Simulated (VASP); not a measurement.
**YSi: cell size against the level of theory**

How close do the usual functionals, with and without dispersion, come to the cell of YSi? The levels: LDA, PBEsol, r2SCAN, r2SCAN + rVV10, PBEsol + D3(BJ) and HSE06. The start is a computed cell from the Materials Project.

Calculated with VASP 6.6.1; LDA; plane waves and PAW (Y_sv, Si), in the first sound run; inputs show where later runs differ.

Experimental background.

For YSi, orthorhombic Cmcm (crushed Czochralski single crystal, 300 K), “Fermi surface studies of a non-trivial topological compound YSi” (2021, arxiv:2102.04113) gives, by powder XRD, Rietveld: lattice constant a 4.26 Å; lattice constant b 10.53 Å; lattice constant c 3.83 Å.

Report form: the programs' logs are mostly left out.

## Step 1: Set-up

Before any relaxation, the start is as follows. It takes space group Cmcm (No. 63, orthorhombic). The conventional cell has a = 4.287 Å, b = 10.568 Å, c = 3.834 Å, α = 90.00°, β = 90.00°, γ = 90.00°. Nearest to Y lie 7 Si at 2.96 to 3.13 Å. Nearest to Si lie 2 Si at 2.49 Å and 7 Y at 2.96 to 3.13 Å. Farther neighbours are not listed.

Coordinates:

```xyz
4
Lattice="2.1433 -5.2838 0.0000 2.1433 5.2838 0.0000 0.0000 0.0000 3.8337" Properties=species:S:1:pos:R:3 pbc="T T T"
Y     2.1433    3.7977    0.9584
Y     2.1433   -3.7977    2.8752
Si    2.1433    0.7981    0.9584
Si    2.1433   -0.7981    2.8752
```

## Step 2: Relaxation with LDA

Properties are meant for the cell that this level of theory prefers, so cell and atoms are relaxed first (ISIF = 3) until forces and stress are small; EDIFFG sets the threshold. LDA, the lowest rung, knows the local density alone.

INCAR

```
SYSTEM = YSi
PREC = Accurate
ENCUT = 520
EDIFF = 1E-06
NELM = 100
ISMEAR = -1
SIGMA = 0.05
LREAL = .FALSE.
ALGO = Normal
GGA = CA
NBANDS = 21
LASPH = .TRUE.
LORBIT = 11
LWAVE = .FALSE.
LCHARG = .FALSE.
KPAR = 4
IBRION = 2
NSW = 60
ISIF = 3
EDIFFG = -0.01
```

POSCAR

```
YSi
1.0
    2.1432990152     -5.2837738283      0.0000000000
    2.1432990152      5.2837738283      0.0000000000
    0.0000000000      0.0000000000      3.8336549400
Y Si
2 2
Direct
    0.1406278200      0.8593721800      0.2500000000
    0.8593721800      0.1406278200      0.7500000000
    0.4244761200      0.5755238800      0.2500000000
    0.5755238800      0.4244761200      0.7500000000
```

KPOINTS

```
Automatic mesh
0
Gamma
5 5 5
0 0 0
```

Potentials, in the order of the species: Y_sv and Si (PBE family, release 64).

On the command line:

```
mpirun -np 4 vasp_std
```

The job ended after 45 s (4 MPI ranks of Intel Xeon 6975P-C (Granite Rapids), shared host; peak memory 0.9 GiB).

The k-mesh is coarse for a metal. The PAW data sets were made with PBE, though LDA sets exist; this is a small mismatch. The run keeps the 8 symmetry operations of its start, so it cannot find a distortion of lower symmetry.

Relaxation path:

| step | energy less that of the first step (eV) | largest force (eV/Å) | pressure (GPa) | volume (Å³) |
| --- | --- | --- | --- | --- |
| 1 | 0.0000 | 0.1027 | -4.51 | 86.83 |
| 2 | -0.0213 | 0.0935 | 4.45 | 79.38 |
| 3 | -0.0641 | 0.0773 | 0.06 | 82.61 |
| 4 | -0.0641 | 0.0777 | 0.17 | 82.53 |
| 5 | -0.0656 | 0.0333 | 0.10 | 82.56 |
| 6 | -0.0657 | 0.0184 | 0.09 | 82.57 |
| 7 | -0.0657 | 0.0080 | -0.07 | 82.71 |
| 8 | -0.0657 | 0.0086 | -0.03 | 82.68 |

| conventional cell, symmetrised | before | after | change |
| --- | --- | --- | --- |
| a (Å) | 4.287 | 4.193 | -2.2 % |
| b (Å) | 10.568 | 10.370 | -1.9 % |
| c (Å) | 3.834 | 3.803 | -0.8 % |
| volume (Å³/atom) | 21.71 | 20.67 | -4.8 % |

The relaxed structure:

```xyz
4
Lattice="2.0963 -5.1851 0.0000 2.0963 5.1851 0.0000 0.0000 0.0000 3.8032" Properties=species:S:1:pos:R:3 pbc="T T T"
Y     2.0963    3.7303    0.9508
Y     2.0963   -3.7303    2.8524
Si    2.0963    0.7903    0.9508
Si    2.0963   -0.7903    2.8524
```

Numbers from this step:

| Quantity | Value |
| --- | --- |
| electrons | 30 |
| bands | 21 |
| irreducible k-points | 27 |
| symmetry operations | 8 |
| free energy (TOTEN) | -29.56 eV |
| energy at zero smearing | -29.55 eV |
| Fermi energy | 5.506 eV |
| pressure | -0.03306 GPa |
| metallic | yes |
| SCF cycles over all ionic steps | 61 |

It ends with a largest force of 0.009 eV/Å and a pressure of -0.03 GPa. The conventional cell has a = 4.193, b = 10.370 and c = 3.803 Å.

## Step 3: Relaxation with PBEsol

This step: PBEsol; plane waves and PAW (Y_sv, Si) (VASP 6.6.1).

PBEsol restores the gradient expansion of exchange and is tuned for the cells of solids.

INCAR, as its differences from that of step 2:

```diff
@@ -9,3 +9,3 @@
 ALGO = Normal
-GGA = CA
+GGA = PS
 NBANDS = 21
```

POSCAR is that of step 2.

KPOINTS is that of step 2.

On the command line:

```
mpirun -np 4 vasp_std
```

It took 45 s on 4 MPI ranks; peak memory 1.1 GiB.

The PAW data sets were made with PBE, which is usual practice but a small mismatch for other functionals.

Step by step:

| step | energy less that of the first step (eV) | largest force (eV/Å) | pressure (GPa) | volume (Å³) |
| --- | --- | --- | --- | --- |
| 1 | 0.0000 | 0.0778 | -2.66 | 86.83 |
| 2 | -0.0106 | 0.0562 | 2.37 | 82.38 |
| 3 | -0.0238 | 0.0477 | 0.11 | 84.23 |
| 4 | -0.0249 | 0.0211 | 0.02 | 84.30 |
| 5 | -0.0250 | 0.0116 | 0.00 | 84.32 |
| 6 | -0.0251 | 0.0047 | 0.00 | 84.33 |

```
conventional cell, symmetrised  before   after  change
                         a (Å)   4.287   4.219  -1.6 %
                         b (Å)  10.568  10.445  -1.2 %
                         c (Å)   3.834   3.827  -0.2 %
              volume (Å³/atom)   21.71   21.08  -2.9 %
```

Final coordinates:

```
Y Si
1.0
     2.10973   -5.22251    0.00000
     2.10973    5.22251    0.00000
     0.00000    0.00000    3.82672
Y Si
2 2
Direct
  0.14028 0.85972 0.25000
  0.85972 0.14028 0.75000
  0.42404 0.57596 0.25000
  0.57596 0.42404 0.75000
```

This step gave:

```yaml
free_energy_toten: -28.84 eV
energy_at_zero_smearing: -28.83 eV
fermi_energy: 5.502 eV
pressure: -0.003692 GPa
scf_cycles_over_all_ionic_steps: 47
```

It ends at 21.08 Å³/atom, -2.9 % from the start, with 0.00 GPa left. The conventional cell has a = 4.219, b = 10.445 and c = 3.827 Å.

## Step 4: Relaxation with r2SCAN

This step: r2SCAN; plane waves and PAW (Y_sv, Si) (VASP 6.6.1).

r2SCAN adds the kinetic-energy density, costs more than a GGA and is run with LASPH.

INCAR, as its differences from that of step 3:

```diff
@@ -9,5 +9,5 @@
 ALGO = Normal
-GGA = PS
+METAGGA = R2SCAN
+LASPH = .TRUE.
 NBANDS = 21
-LASPH = .TRUE.
 LORBIT = 11
```

POSCAR is that of step 3.

KPOINTS is that of step 3.

On the command line:

```
mpirun -np 4 vasp_std
```

Elapsed: 1.8 min, on 4 MPI ranks; peak memory 1 GiB; 7.1 min of CPU time.

The steps of the relaxation:

| step | energy less that of the first step (eV) | largest force (eV/Å) | pressure (GPa) | volume (Å³) |
| --- | --- | --- | --- | --- |
| 1 | 0.0000 | 0.0446 | 0.11 | 86.83 |
| 2 | -0.0022 | 0.0288 | -0.10 | 87.02 |
| 3 | -0.0022 | 0.0292 | -0.08 | 87.01 |
| 4 | -0.0024 | 0.0118 | 0.06 | 86.89 |
| 5 | -0.0024 | 0.0109 | 0.05 | 86.88 |
| 6 | -0.0024 | 0.0066 | -0.01 | 86.96 |

```csv
"conventional cell, symmetrised",before,after,change
a (Å),4.287,4.274,-0.3 %
b (Å),10.568,10.546,-0.2 %
c (Å),3.834,3.859,+0.7 %
volume (Å³/atom),21.71,21.74,+0.1 %
```

The relaxed structure:

```cif
data_structure
_symmetry_space_group_name_H-M 'P 1'
_symmetry_Int_Tables_number 1
_cell_length_a 5.6895
_cell_length_b 5.6895
_cell_length_c 3.8588
_cell_angle_alpha 90.000
_cell_angle_beta 90.000
_cell_angle_gamma 135.880
_cell_volume 86.96
loop_
_atom_site_label
_atom_site_type_symbol
_atom_site_fract_x
_atom_site_fract_y
_atom_site_fract_z
_atom_site_occupancy
Y1 Y 0.14022 0.85978 0.25000 1
Y2 Y 0.85978 0.14022 0.75000 1
Si3 Si 0.42436 0.57564 0.25000 1
Si4 Si 0.57564 0.42436 0.75000 1
```

It ends at 21.74 Å³/atom, +0.1 % from the start, with -0.01 GPa left. The conventional cell has a = 4.274, b = 10.546 and c = 3.859 Å.

## Step 5: Relaxation with r2SCAN + rVV10

This step: r2SCAN with rVV10; plane waves and PAW (Y_sv, Si) (VASP 6.6.1).

LUSE_VDW switches on a nonlocal correlation term for dispersion.

INCAR, as its differences from that of step 4:

```diff
@@ -10,2 +10,6 @@
 METAGGA = R2SCAN
+LUSE_VDW = .TRUE.
+IVDW_NL = 2
+BPARAM = 11.95
+CPARAM = 0.0093
 LASPH = .TRUE.
```

POSCAR is that of step 4.

KPOINTS is that of step 4.

On the command line:

```
mpirun -np 4 vasp_std
```

Elapsed: 6.9 min, on 4 MPI ranks; peak memory 1.8 GiB; 28 min of CPU time.

The steps of the relaxation:

| step | energy less that of the first step (eV) | largest force (eV/Å) | pressure (GPa) | volume (Å³) |
| --- | --- | --- | --- | --- |
| 1 | 0.0000 | 0.0363 | -0.48 | 86.83 |
| 2 | -0.0025 | 0.0235 | 0.42 | 86.02 |
| 3 | -0.0027 | 0.0214 | 0.21 | 86.21 |
| 4 | -0.0031 | 0.0122 | -0.06 | 86.45 |
| 5 | -0.0031 | 0.0127 | -0.01 | 86.42 |
| 6 | -0.0031 | 0.0126 | -0.01 | 86.42 |
| 7 | -0.0031 | 0.0125 | -0.03 | 86.43 |
| 8 | -0.0031 | 0.0125 | -0.06 | 86.43 |
| 9 | -0.0031 | 0.0042 | 0.01 | 86.39 |

```
conventional cell, symmetrised  before   after  change
                         a (Å)   4.287   4.263  -0.6 %
                         b (Å)  10.568  10.521  -0.4 %
                         c (Å)   3.834   3.852  +0.5 %
              volume (Å³/atom)   21.71   21.60  -0.5 %
```

Final coordinates:

```xyz
4
Lattice="2.1315 -5.2606 0.0000 2.1315 5.2606 0.0000 0.0000 0.0000 3.8525" Properties=species:S:1:pos:R:3 pbc="T T T"
Y     2.1315    3.7841    0.9631
Y     2.1315   -3.7841    2.8894
Si    2.1315    0.7969    0.9631
Si    2.1315   -0.7969    2.8894
```

It ends at 21.60 Å³/atom, -0.5 % from the start, with 0.01 GPa left. The conventional cell has a = 4.263, b = 10.521 and c = 3.852 Å. Against plain r2SCAN, the dispersion term moves a by -0.3 %, b by -0.2 % and c by -0.2 %.

## Step 6: Relaxation with PBEsol + D3(BJ)

This step: PBEsol with D3(BJ); plane waves and PAW (Y_sv, Si) (VASP 6.6.1).

A dispersion term adds the long-range attraction that semilocal functionals lack. D3 with Becke-Johnson damping keeps a finite attraction at short range.

INCAR, as its differences from that of step 5:

```diff
@@ -9,9 +9,6 @@
 ALGO = Normal
-METAGGA = R2SCAN
-LUSE_VDW = .TRUE.
-IVDW_NL = 2
-BPARAM = 11.95
-CPARAM = 0.0093
+GGA = PS
+IVDW = 12
+NBANDS = 21
 LASPH = .TRUE.
-NBANDS = 21
 LORBIT = 11
```

POSCAR is that of step 5.

KPOINTS is that of step 5.

On the command line:

```
mpirun -np 4 vasp_std
```

Wall time 58 s (4 MPI ranks); peak memory 1.1 GiB.

Dispersion corrections of this kind ignore metallic screening and tend to overbind metals.

It ends at 20.39 Å³/atom, -6.1 % from the start, with -0.03 GPa left. The conventional cell has a = 4.173, b = 10.328 and c = 3.785 Å. Against plain PBEsol, the dispersion term moves a by -1.1 %, b by -1.1 % and c by -1.1 %.

## Step 7: Starting orbitals for the hybrid

This step: LDA; plane waves and PAW (Y_sv, Si) (VASP 6.6.1).

A hybrid converges badly from random orbitals, so a cheap semilocal run writes a WAVECAR on the same mesh first.

INCAR

```
SYSTEM = YSi
PREC = Accurate
ENCUT = 520
EDIFF = 1E-05
NELM = 100
ISMEAR = -1
SIGMA = 0.05
LREAL = .FALSE.
ALGO = Normal
GGA = CA
NBANDS = 21
LASPH = .TRUE.
LORBIT = 11
LWAVE = .TRUE.
LCHARG = .FALSE.
KPAR = 4
```

POSCAR is that of step 6.

KPOINTS

```
Automatic mesh
0
Gamma
4 4 4
0 0 0
```

On the command line:

```
mpirun -np 4 vasp_std
```

Elapsed: 7.4 s, on 4 MPI ranks; peak memory 0.83 GiB; 28 s of CPU time.

At this level the cell is under a tension of 4.5 GPa, so at these settings it is away from equilibrium.

Numbers from this step:

```
SCF cycles              : 12
irreducible k-points    : 21
free energy (TOTEN)     : -29.53 eV
energy at zero smearing : -29.53 eV
Fermi energy            : 5.196 eV
pressure                : -4.502 GPa
```

Force by atom:

```csv
atom,x (eV/Å),y (eV/Å),z (eV/Å),size
Y1,0.000,0.131,0.000,0.131
Y2,0.000,-0.131,0.000,0.131
Si3,0.000,0.059,0.000,0.059
Si4,0.000,-0.059,0.000,0.059
```

## Step 8: Relaxation with HSE06

This step: HSE06; plane waves and PAW (Y_sv, Si) (VASP 6.6.1).

HSE06 mixes in a quarter of exact exchange at short range, at far higher cost; in semiconductors this cures much of the gap error, while metals seldom gain.

INCAR

```
SYSTEM = YSi
PREC = Accurate
ENCUT = 520
EDIFF = 1E-06
NELM = 100
ISMEAR = -1
SIGMA = 0.05
LREAL = .FALSE.
ALGO = Normal
LHFCALC = .TRUE.
AEXX = 0.25
GGA = PE
HFSCREEN = 0.2
LASPH = .TRUE.
NBANDS = 21
PRECFOCK = Fast
LORBIT = 11
LWAVE = .FALSE.
LCHARG = .FALSE.
KPAR = 4
IBRION = 2
NSW = 60
ISIF = 3
EDIFFG = -0.01
```

POSCAR is that of step 7.

KPOINTS is that of step 7.

The WAVECAR or CHGCAR of an earlier step is read.

On the command line:

```
mpirun -np 4 vasp_std
```

Elapsed: 31 min, on 4 MPI ranks.

The run was cut off at its time limit.

By then 7 ionic steps had been finished.

More ranks or a longer limit would be the way on, or going on from the last geometry.

## Step 9: The cells as a table

This step: relaxed cells at several levels; plane waves and PAW (VASP 6.6.1).

Derived from the runs above.

Lengths are those of the conventional cell; cost is the wall time of each run, as given at its step, times its ranks, without the set-up around it. Results by level, by row:

| level | volume (Å³/atom) | change from the start (%) | a (Å) | b (Å) | c (Å) | cost (core minutes) |
| --- | --- | --- | --- | --- | --- | --- |
| LDA | 20.67 | -4.8 | 4.193 | 10.37 | 3.803 | 3 |
| PBEsol | 21.08 | -2.9 | 4.219 | 10.45 | 3.827 | 3.01 |
| r2SCAN | 21.74 | 0.1 | 4.274 | 10.55 | 3.859 | 7.13 |
| r2SCAN + rVV10 | 21.6 | -0.5 | 4.263 | 10.52 | 3.852 | 27.7 |
| PBEsol + D3(BJ) | 20.39 | -6.1 | 4.173 | 10.33 | 3.785 | 3.87 |

## Step 10: Outcome

- volume, LDA: 20.67 Å³/atom
- volume, PBEsol: 21.08 Å³/atom
- volume, r2SCAN: 21.74 Å³/atom
- volume, r2SCAN + rVV10: 21.60 Å³/atom
- volume, PBEsol + D3(BJ): 20.39 Å³/atom

In words: For YSi the levels give volumes between 20.39 Å³/atom (PBEsol + D3(BJ)) and 21.74 Å³/atom (r2SCAN), a spread of 6.6 %, while the cost of the finished runs spans a factor of 9.2. Within 1 % of experiment on every length: PBEsol, r2SCAN and r2SCAN + rVV10. The nearest, r2SCAN + rVV10, took 9.2 times the core time of PBEsol and lowers the largest miss from 0.95 to 0.59 %. Thermal and zero-point expansion, often some tenths of a per cent in length, bear on this order: with the measured lengths lowered by an assumed 0.4 % the nearest becomes PBEsol. The costs hold the number of ionic steps as well as the price of the functional. Adding rVV10 to r2SCAN changes the volume by -0.6 % (a by -0.3 %, b by -0.2 % and c by -0.2 %). Adding D3(BJ) to PBEsol changes the volume by -3.3 % (a by -1.1 %, b by -1.1 % and c by -1.1 %). Pairwise corrections of the D and TS kind ignore the screening in a metal, so they may overbind here. Within 0.02 Å all end in space group Cmcm; the runs can't lower the symmetry of the start. The k-sampling is coarse for a metal, so the Fermi level, pressures and the shape of the cell carry errors. Not obtained: HSE06, because the run hit its time limit. Each is a single relaxation on the plane waves of the start cell, so larger changes of volume carry a basis-set error that was not tested here.

Calculation against experiment:

| quantity | measured | LDA | PBEsol | r2SCAN | r2SCAN + rVV10 | PBEsol + D3(BJ) |
| --- | --- | --- | --- | --- | --- | --- |
| lattice constant a (Å) | 4.26 | 4.193 (-1.6 %) | 4.219 (-1.0 %) | 4.274 (+0.3 %) | 4.263 (+0.1 %) | 4.173 (-2.1 %) |
| lattice constant b (Å) | 10.53 | 10.370 (-1.5 %) | 10.445 (-0.8 %) | 10.546 (+0.2 %) | 10.521 (-0.1 %) | 10.328 (-1.9 %) |
| lattice constant c (Å) | 3.83 | 3.803 (-0.7 %) | 3.827 (-0.1 %) | 3.859 (+0.8 %) | 3.852 (+0.6 %) | 3.785 (-1.2 %) |

Measured values from arxiv:2102.04113 (2021).

Verdict: For the lattice constant a, of the levels listed nearest comes r2SCAN + rVV10 (+0.1 %, good agreement) and farthest PBEsol + D3(BJ) (-2.1 %, a clear miss). For the lattice constant b, of the levels listed nearest comes r2SCAN + rVV10 (-0.1 %, good agreement) and farthest PBEsol + D3(BJ) (-1.9 %, a clear miss). For the lattice constant c, of the levels listed nearest comes PBEsol (-0.1 %, good agreement) and farthest PBEsol + D3(BJ) (-1.2 %, fair agreement). The grades are ours: good and fair within 0.7 and 1.5 % for the lattice constant a, 0.7 and 1.5 % for the lattice constant b and 0.8 and 2 % for the lattice constant c. For lattice constants the calculation has a static lattice, without zero-point motion or thermal expansion (measured at up to 300 K).

[Lines on the potential files, build, host, timing and source positions are cut from VASP's logs without a mark.]

[Logs are printed without paths, hosts, clocks, repeated set-up lines and the standing remarks that a program may print on its own settings, such as how far it seeks lower states.]

[Hosts, paths, dates, database ids (printed as entryN), source tags and the programs' standing remarks are cut or masked in the printed files.]

[A measured line is paired with the nearest computed mode of its activity, which favours agreement.]

[In band tables of VASP the shares of atoms and orbitals are scaled to a sum of 1 inside the atoms' spheres.]
